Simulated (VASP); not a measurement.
# GdZnGa (P6_3/mmc) in VASP: single point with LDA+U

Aim: the single point of GdZnGa with LDA+U.

Everything below comes from runs of VASP 6.6.1. Logs are shortened: lines on timing, memory, paths and dates and some standing lists are left out, and cuts for length are marked.

## Step 1: The cell of the first run

The structure is hexagonal, space group P6_3/mmc (No. 194). Conventional cell: a = 4.394 Å, b = 4.394 Å, c = 7.353 Å, α = 90.00°, β = 90.00°, γ = 120.00°. Gd (site symmetry -3m) has 6 Ga at 3.13 Å and 6 Zn at 3.13 Å and 2 Gd at 3.68 Å within 4.1 Å. Within 3.3 Å of Ga (site symmetry -6m2) lie 3 Zn at 2.54 Å and 6 Gd at 3.13 Å. Zn (site symmetry -6m2) has 3 Ga at 2.54 Å and 6 Gd at 3.13 Å within 3.3 Å.

## Step 2: Single point, LDA+U, collinear spin, ferromagnetic start

File INCAR:

```
  PREC = Accurate
  ENCUT = 520
  EDIFF = 1E-6
  ISMEAR = -1
  SIGMA = 0.05
  LREAL = False
  LASPH = True
  NELM = 150
  ALGO = Normal
  ISIF = 2
  LWAVE = False
  LCHARG = False
  ISPIN = 2
  MAGMOM = 7 7 0 0 0 0
  LORBIT = 11
  LMAXMIX = 6
  LDAU = True
  LDAUTYPE = 2
  LDAUL = 3 -1 -1
  LDAUU = 6 0 0
  LDAUJ = 0 0 0
  LDAUPRINT = 1
  GGA = CA
  NBANDS = 56
  KPAR = 4
```

File KPOINTS:

```
regular mesh
0
Gamma
  12 12 6
```

File POSCAR:

```
GdZnGa
1.0
    4.3942693026      0.0000000000      0.0000000000
   -2.1971346513      3.8055488471      0.0000000000
    0.0000000000      0.0000000000      7.3525587800
Gd Ga Zn
2 2 2
Direct
    0.0000000000      0.0000000000      0.5000000000
    0.0000000000      0.0000000000      0.0000000000
    0.3333333333      0.6666666667      0.2500000000
    0.6666666667      0.3333333333      0.7500000000
    0.3333333333      0.6666666667      0.7500000000
    0.6666666667      0.3333333333      0.2500000000
```

Potentials or basis: VASP PAW PBE potentials, release 64 (Gd, Ga_d, Zn).

The run is started by

```console
$ cat potpaw_PBE.64/Gd/POTCAR potpaw_PBE.64/Ga_d/POTCAR potpaw_PBE.64/Zn/POTCAR > POTCAR
$ mpirun -np 4 vasp_std > vasp.out
```

OUTCAR:

```text
PREC = Accurate
   ENCUT = 520
   EDIFF = 1E-6
   ISMEAR = -1
   LREAL = False
   LASPH = True
   NELM = 150
   ISIF = 2
   ISPIN = 2
   LORBIT = 11
   GGA = CA

 ion  position               nearest neighbor table
   1  0.000  0.000  0.500-   3 3.13   4 3.13   5 3.13   6 3.13   3 3.13   5 3.13   4 3.13   6 3.13
                             4 3.13   6 3.13   3 3.13   5 3.13
   2  0.000  0.000  0.000-   3 3.13   4 3.13   5 3.13   6 3.13   3 3.13   5 3.13   4 3.13   6 3.13
                             4 3.13   6 3.13   3 3.13   5 3.13
   3  0.333  0.667  0.250-   6 2.54   6 2.54   6 2.54   1 3.13   2 3.13   2 3.13   1 3.13   2 3.13
                             1 3.13
   4  0.667  0.333  0.750-   5 2.54   5 2.54   5 2.54   1 3.13   2 3.13   1 3.13   2 3.13   1 3.13
                             2 3.13
   5  0.333  0.667  0.750-   4 2.54   4 2.54   4 2.54   1 3.13   2 3.13   2 3.13   1 3.13   2 3.13
                             1 3.13
   6  0.667  0.333  0.250-   3 2.54   3 2.54   3 2.54   1 3.13   2 3.13   1 3.13   2 3.13   1 3.13
                             2 3.13

  LATTYP: Found a hexagonal cell.
 ALAT       =     4.3942693026
 C/A-ratio  =     1.6732153343

  Lattice vectors:

 A1 = (   4.3942693026,   0.0000000000,   0.0000000000)
 A2 = (  -2.1971346513,   3.8055488471,   0.0000000000)
 A3 = (   0.0000000000,   0.0000000000,   7.3525587800)

Analysis of symmetry for initial positions (statically):
=====================================================================
 Subroutine PRICEL returns:
 Original cell was already a primitive cell.

 Routine SETGRP: Setting up the symmetry group for a
 hexagonal supercell.

 Subroutine GETGRP returns: Found 24 space group operations
 (whereof 12 operations were pure point group operations)
 out of a pool of 24 trial point group operations.

The static configuration has the point symmetry D_3d.
 The point group associated with its full space group is D_6h.

Analysis of symmetry for dynamics (positions and initial velocities):
=====================================================================
 Subroutine PRICEL returns:
 Original cell was already a primitive cell.

 Routine SETGRP: Setting up the symmetry group for a
 hexagonal supercell.

 Subroutine GETGRP returns: Found 24 space group operations
 (whereof 12 operations were pure point group operations)
 out of a pool of 24 trial point group operations.

The dynamic configuration has the point symmetry D_3d.
 The point group associated with its full space group is D_6h.

Analysis of structural, dynamic, and magnetic symmetry:
=====================================================================
 Subroutine PRICEL returns:
 Original cell was already a primitive cell.

 Routine SETGRP: Setting up the symmetry group for a
 hexagonal supercell.

 Subroutine GETGRP returns: Found 24 space group operations
 (whereof 12 operations were pure point group operations)
 out of a pool of 24 trial point group operations.

The overall configuration has the point symmetry D_3d.
[... 203 lines left out ...]
 -0.0000 -0.0000  0.0000  0.0000 -0.0000 -0.0000  0.9904

spin component  2

  0.0018  0.0000 -0.0000  0.0002  0.0000 -0.0000 -0.0000
  0.0000  0.0038  0.0000 -0.0000  0.0002  0.0000 -0.0000
 -0.0000  0.0000  0.0029 -0.0000 -0.0000  0.0002  0.0000
  0.0002 -0.0000 -0.0000  0.0012 -0.0000 -0.0000  0.0000
  0.0000  0.0002 -0.0000 -0.0000  0.0029  0.0000 -0.0000
 -0.0000  0.0000  0.0002 -0.0000  0.0000  0.0038 -0.0000
 -0.0000 -0.0000  0.0000  0.0000 -0.0000 -0.0000  0.0021

 occupancies and eigenvectors

  o =  0.0011  v =  0.0000  0.0000  0.0000  0.0000  0.0000  0.0000  0.0000  0.3172 -0.0000  0.0000 -0.9484 -0.0000 -0.0000  0.0000      0.0000  0.0000  0.0000  0.0000  0.0000  0.0000  0.0000  0.0000  0.0000  0.0000  0.0000  0.0000  0.0000  0.0000
  o =  0.0018  v =  0.0000  0.0000  0.0000  0.0000  0.0000  0.0000  0.0000  0.9484 -0.0000  0.0000  0.3172 -0.0000  0.0000  0.0000      0.0000  0.0000  0.0000  0.0000  0.0000  0.0000  0.0000  0.0000  0.0000  0.0000  0.0000  0.0000  0.0000  0.0000
  o =  0.0021  v =  0.0000  0.0000  0.0000  0.0000  0.0000  0.0000  0.0000 -0.0000 -0.0000 -0.0000  0.0000  0.0000  0.0000  1.0000      0.0000  0.0000  0.0000  0.0000  0.0000  0.0000  0.0000  0.0000  0.0000  0.0000  0.0000  0.0000  0.0000  0.0000
  o =  0.0029  v =  0.0000  0.0000  0.0000  0.0000  0.0000  0.0000  0.0000  0.0000  0.0000 -0.9696 -0.0000 -0.0000  0.2446 -0.0000      0.0000  0.0000  0.0000  0.0000  0.0000  0.0000  0.0000  0.0000  0.0000  0.0000  0.0000  0.0000  0.0000  0.0000
  o =  0.0029  v =  0.0000  0.0000  0.0000  0.0000  0.0000  0.0000  0.0000 -0.0000  0.2446  0.0000 -0.0000 -0.9696 -0.0000  0.0000      0.0000  0.0000  0.0000  0.0000  0.0000  0.0000  0.0000  0.0000  0.0000  0.0000  0.0000  0.0000  0.0000  0.0000
  o =  0.0039  v =  0.0000  0.0000  0.0000  0.0000  0.0000  0.0000  0.0000  0.0000 -0.9696 -0.0000  0.0000 -0.2446 -0.0001  0.0000      0.0000  0.0000  0.0000  0.0000  0.0000  0.0000  0.0000  0.0000  0.0000  0.0000  0.0000  0.0000  0.0000  0.0000
  o =  0.0039  v =  0.0000  0.0000  0.0000  0.0000  0.0000  0.0000  0.0000 -0.0000 -0.0001  0.2446 -0.0000 -0.0000  0.9696  0.0000      0.0000  0.0000  0.0000  0.0000  0.0000  0.0000  0.0000  0.0000  0.0000  0.0000  0.0000  0.0000  0.0000  0.0000
  o =  0.9893  v =  0.0673  0.0000 -0.0000  0.9977 -0.0000  0.0000 -0.0000  0.0000  0.0000  0.0000  0.0000  0.0000  0.0000  0.0000      0.0000  0.0000  0.0000  0.0000  0.0000  0.0000  0.0000  0.0000  0.0000  0.0000  0.0000  0.0000  0.0000  0.0000
  o =  0.9898  v =  0.9977 -0.0000  0.0000 -0.0673  0.0000 -0.0000  0.0000  0.0000  0.0000  0.0000  0.0000  0.0000  0.0000  0.0000      0.0000  0.0000  0.0000  0.0000  0.0000  0.0000  0.0000  0.0000  0.0000  0.0000  0.0000  0.0000  0.0000  0.0000
  o =  0.9900  v = -0.0000 -0.0004  0.2099  0.0000  0.0001 -0.9777  0.0000  0.0000  0.0000  0.0000  0.0000  0.0000  0.0000  0.0000      0.0000  0.0000  0.0000  0.0000  0.0000  0.0000  0.0000  0.0000  0.0000  0.0000  0.0000  0.0000  0.0000  0.0000
  o =  0.9900  v =  0.0000 -0.9777 -0.0001 -0.0000  0.2099  0.0004  0.0000  0.0000  0.0000  0.0000  0.0000  0.0000  0.0000  0.0000      0.0000  0.0000  0.0000  0.0000  0.0000  0.0000  0.0000  0.0000  0.0000  0.0000  0.0000  0.0000  0.0000  0.0000
  o =  0.9903  v =  0.0000 -0.0000 -0.9777  0.0000 -0.0000 -0.2099 -0.0000  0.0000  0.0000  0.0000  0.0000  0.0000  0.0000  0.0000      0.0000  0.0000  0.0000  0.0000  0.0000  0.0000  0.0000  0.0000  0.0000  0.0000  0.0000  0.0000  0.0000  0.0000
  o =  0.9903  v =  0.0000  0.2099 -0.0000 -0.0000  0.9777 -0.0000  0.0000  0.0000  0.0000  0.0000  0.0000  0.0000  0.0000  0.0000      0.0000  0.0000  0.0000  0.0000  0.0000  0.0000  0.0000  0.0000  0.0000  0.0000  0.0000  0.0000  0.0000  0.0000
  o =  0.9904  v = -0.0000 -0.0000  0.0000  0.0000 -0.0000  0.0000  1.0000  0.0000  0.0000  0.0000  0.0000  0.0000  0.0000  0.0000      0.0000  0.0000  0.0000  0.0000  0.0000  0.0000  0.0000  0.0000  0.0000  0.0000  0.0000  0.0000  0.0000  0.0000

 number of electron      85.9999996 magnetization      14.6039472

 Free energy of the ion-electron system (eV)
  ---------------------------------------------------
  ext. energy  EPLUGINS =         0.00000000
  ---------------------------------------------------
  free energy    TOTEN  =       -37.11931783 eV

  energy without entropy =      -37.09178022  energy(sigma->0) =      -37.10554903

 E-fermi :   3.5824     XC(G=0): -11.3529

 val. band max:        3.5819165878   @ k =   0.0833   0.0000   0.1667
 cond. band min:       3.5840809337   @ k =   0.2500   0.1667   0.3333
 fundamental gap:      0.0021643459
 Fermi energy:         3.5824147903

 spin component 1

 k-point     1 :       0.0000    0.0000    0.0000
  band No.  band energies     occupation
      1     -41.3338      1.00000
      2     -41.3165      1.00000
      3     -19.0706      1.00000
      4     -18.8311      1.00000
      5     -18.8311      1.00000
      6     -18.7928      1.00000
[... 2777 lines left out ...]
     54       7.1667      0.00000
     55       7.1690      0.00000

 [... further k-points ...]

 [bands above 55 left out]

------------------------ aborting loop because EDIFF is reached ----------------------------------------

  FORCE on cell =-STRESS in cart. coord.  units (eV):
  Direction    XX          YY          ZZ          XY          YZ          ZX
  --------------------------------------------------------------------------------------
  -------------------------------------------------------------------------------------
  Total       -3.7493896     -3.7493896     -3.2509298      0.0000000     -0.0000000      0.0000000
  in kB      -48.8572118    -48.8572118    -42.3619264      0.0000000     -0.0000000      0.0000000
  external PRESSURE =     -46.6921167 kB  Pullay stress =       0.0000000 kB

 VOLUME and BASIS-vectors are now :
 -----------------------------------------------------------------------------
  energy-cutoff  :      520.00
  volume of cell :      122.95
      direct lattice vectors                 reciprocal lattice vectors
     4.394269303  0.000000000  0.000000000     0.227569120  0.131387093  0.000000000
    -2.197134651  3.805548847  0.000000000     0.000000000  0.262774186  0.000000000
     0.000000000  0.000000000  7.352558780     0.000000000  0.000000000  0.136007073

 POSITION                                       TOTAL-FORCE (eV/Angst)
 -----------------------------------------------------------------------------------
      0.00000      0.00000      3.67628         0.000000      0.000000      0.000000
      0.00000      0.00000      0.00000         0.000000      0.000000      0.000000
     -0.00000      2.53703      1.83814        -0.000000      0.000000      0.000000
      2.19713      1.26852      5.51442        -0.000000     -0.000000     -0.000000
     -0.00000      2.53703      5.51442        -0.000000     -0.000000     -0.000000
      2.19713      1.26852      1.83814         0.000000      0.000000     -0.000000
 -----------------------------------------------------------------------------------
    total drift:                               -0.000000      0.000000      0.000000

  FREE ENERGIE OF THE ION-ELECTRON SYSTEM (eV)
  ---------------------------------------------------
  free  energy   TOTEN  =       -37.1193178346 eV

  energy  without entropy=      -37.0917802188  energy(sigma->0) =      -37.10554903

 total charge

# of ion       s       p       d       f       tot
--------------------------------------------------
    1        2.029   5.579   0.581   6.943  15.132
    2        2.029   5.579   0.581   6.943  15.132
    3        0.922   0.850   9.938   0.000  11.710
    4        0.922   0.850   9.938   0.000  11.710
    5        0.654   0.516   9.703   0.000  10.873
    6        0.654   0.516   9.703   0.000  10.873
--------------------------------------------------
tot          7.211  13.889  40.446  13.885  75.430

 magnetization (x)

# of ion       s       p       d       f       tot
--------------------------------------------------
    1       -0.001  -0.060   0.131   6.906   6.976
    2       -0.001  -0.060   0.131   6.906   6.976
    3       -0.013  -0.007   0.005   0.000  -0.015
    4       -0.013  -0.007   0.005   0.000  -0.015
    5       -0.011   0.001   0.005   0.000  -0.005
    6       -0.011   0.001   0.005   0.000  -0.005
--------------------------------------------------
tot         -0.050  -0.131   0.281  13.813  13.913
```

Wall time 7.8 min (4 MPI ranks of Intel Xeon Platinum 8259CL at 2.50GHz (Skylake/Cascade Lake), shared host); peak memory 0.82 GiB.

Results:

- Free energy: -37.1193 eV
- Pressure: -4.7 GPa
- Net moment: 14.60 μB per cell
- Site moments: Gd +6.98; Ga -0.01; Zn -0.01 μB
- Valence electrons inside the program's atomic spheres: Gd 15.13; Ga 11.71; Zn 10.87

Stress tensor (GPa, compression positive):
```
-4.89  0.00  0.00
 0.00 -4.89  0.00
 0.00  0.00 -4.24
```

Levels at points of the mesh, in eV from the Fermi level:
Spin up:
```csv
k point,band 48,band 49,band 50,band 51,band 52,band 53
"(0.00, 0.00, 0.00)",-0.29,0.34,0.34,1.23,1.52,1.52
"(0.50, 0.00, 0.00)",-1.63,-1.01,-0.90,-0.53,0.89,2.67
"(0.00, 0.00, 0.50)",-0.39,-0.39,-0.39,1.24,1.24,1.24
"(0.50, 0.00, 0.50)",-1.33,-0.42,-0.42,-0.08,-0.08,2.26
```
Spin down:
```tsv
k point	band 34	band 35	band 36	band 37	band 38	band 39
(0.00, 0.00, 0.00)	0.38	0.88	0.88	0.94	1.31	1.31
(0.50, 0.00, 0.00)	-1.31	-0.66	-0.51	-0.46	1.36	2.66
(0.00, 0.00, 0.50)	-0.15	-0.15	-0.15	1.40	1.40	1.72
(0.50, 0.00, 0.50)	-1.12	-0.04	-0.04	0.29	0.29	2.02
```

Eigenvalues of the final occupation matrices:
```csv
site,spin,trace,eigenvalues
site 1 f,1,6.93,0.99 0.99 0.99 0.99 0.99 0.99 0.99
site 1 f,2,0.02,0.00 0.00 0.00 0.00 0.00 0.00 0.00
site 2 f,1,6.93,0.99 0.99 0.99 0.99 0.99 0.99 0.99
site 2 f,2,0.02,0.00 0.00 0.00 0.00 0.00 0.00 0.00
```

Caveat: the PAW data sets were made with another functional, which shifts forces and pressure a little; spin-orbit coupling is left out, which moves the levels of the heavy elements. The state reached can hang on the start; a lower one may exist.
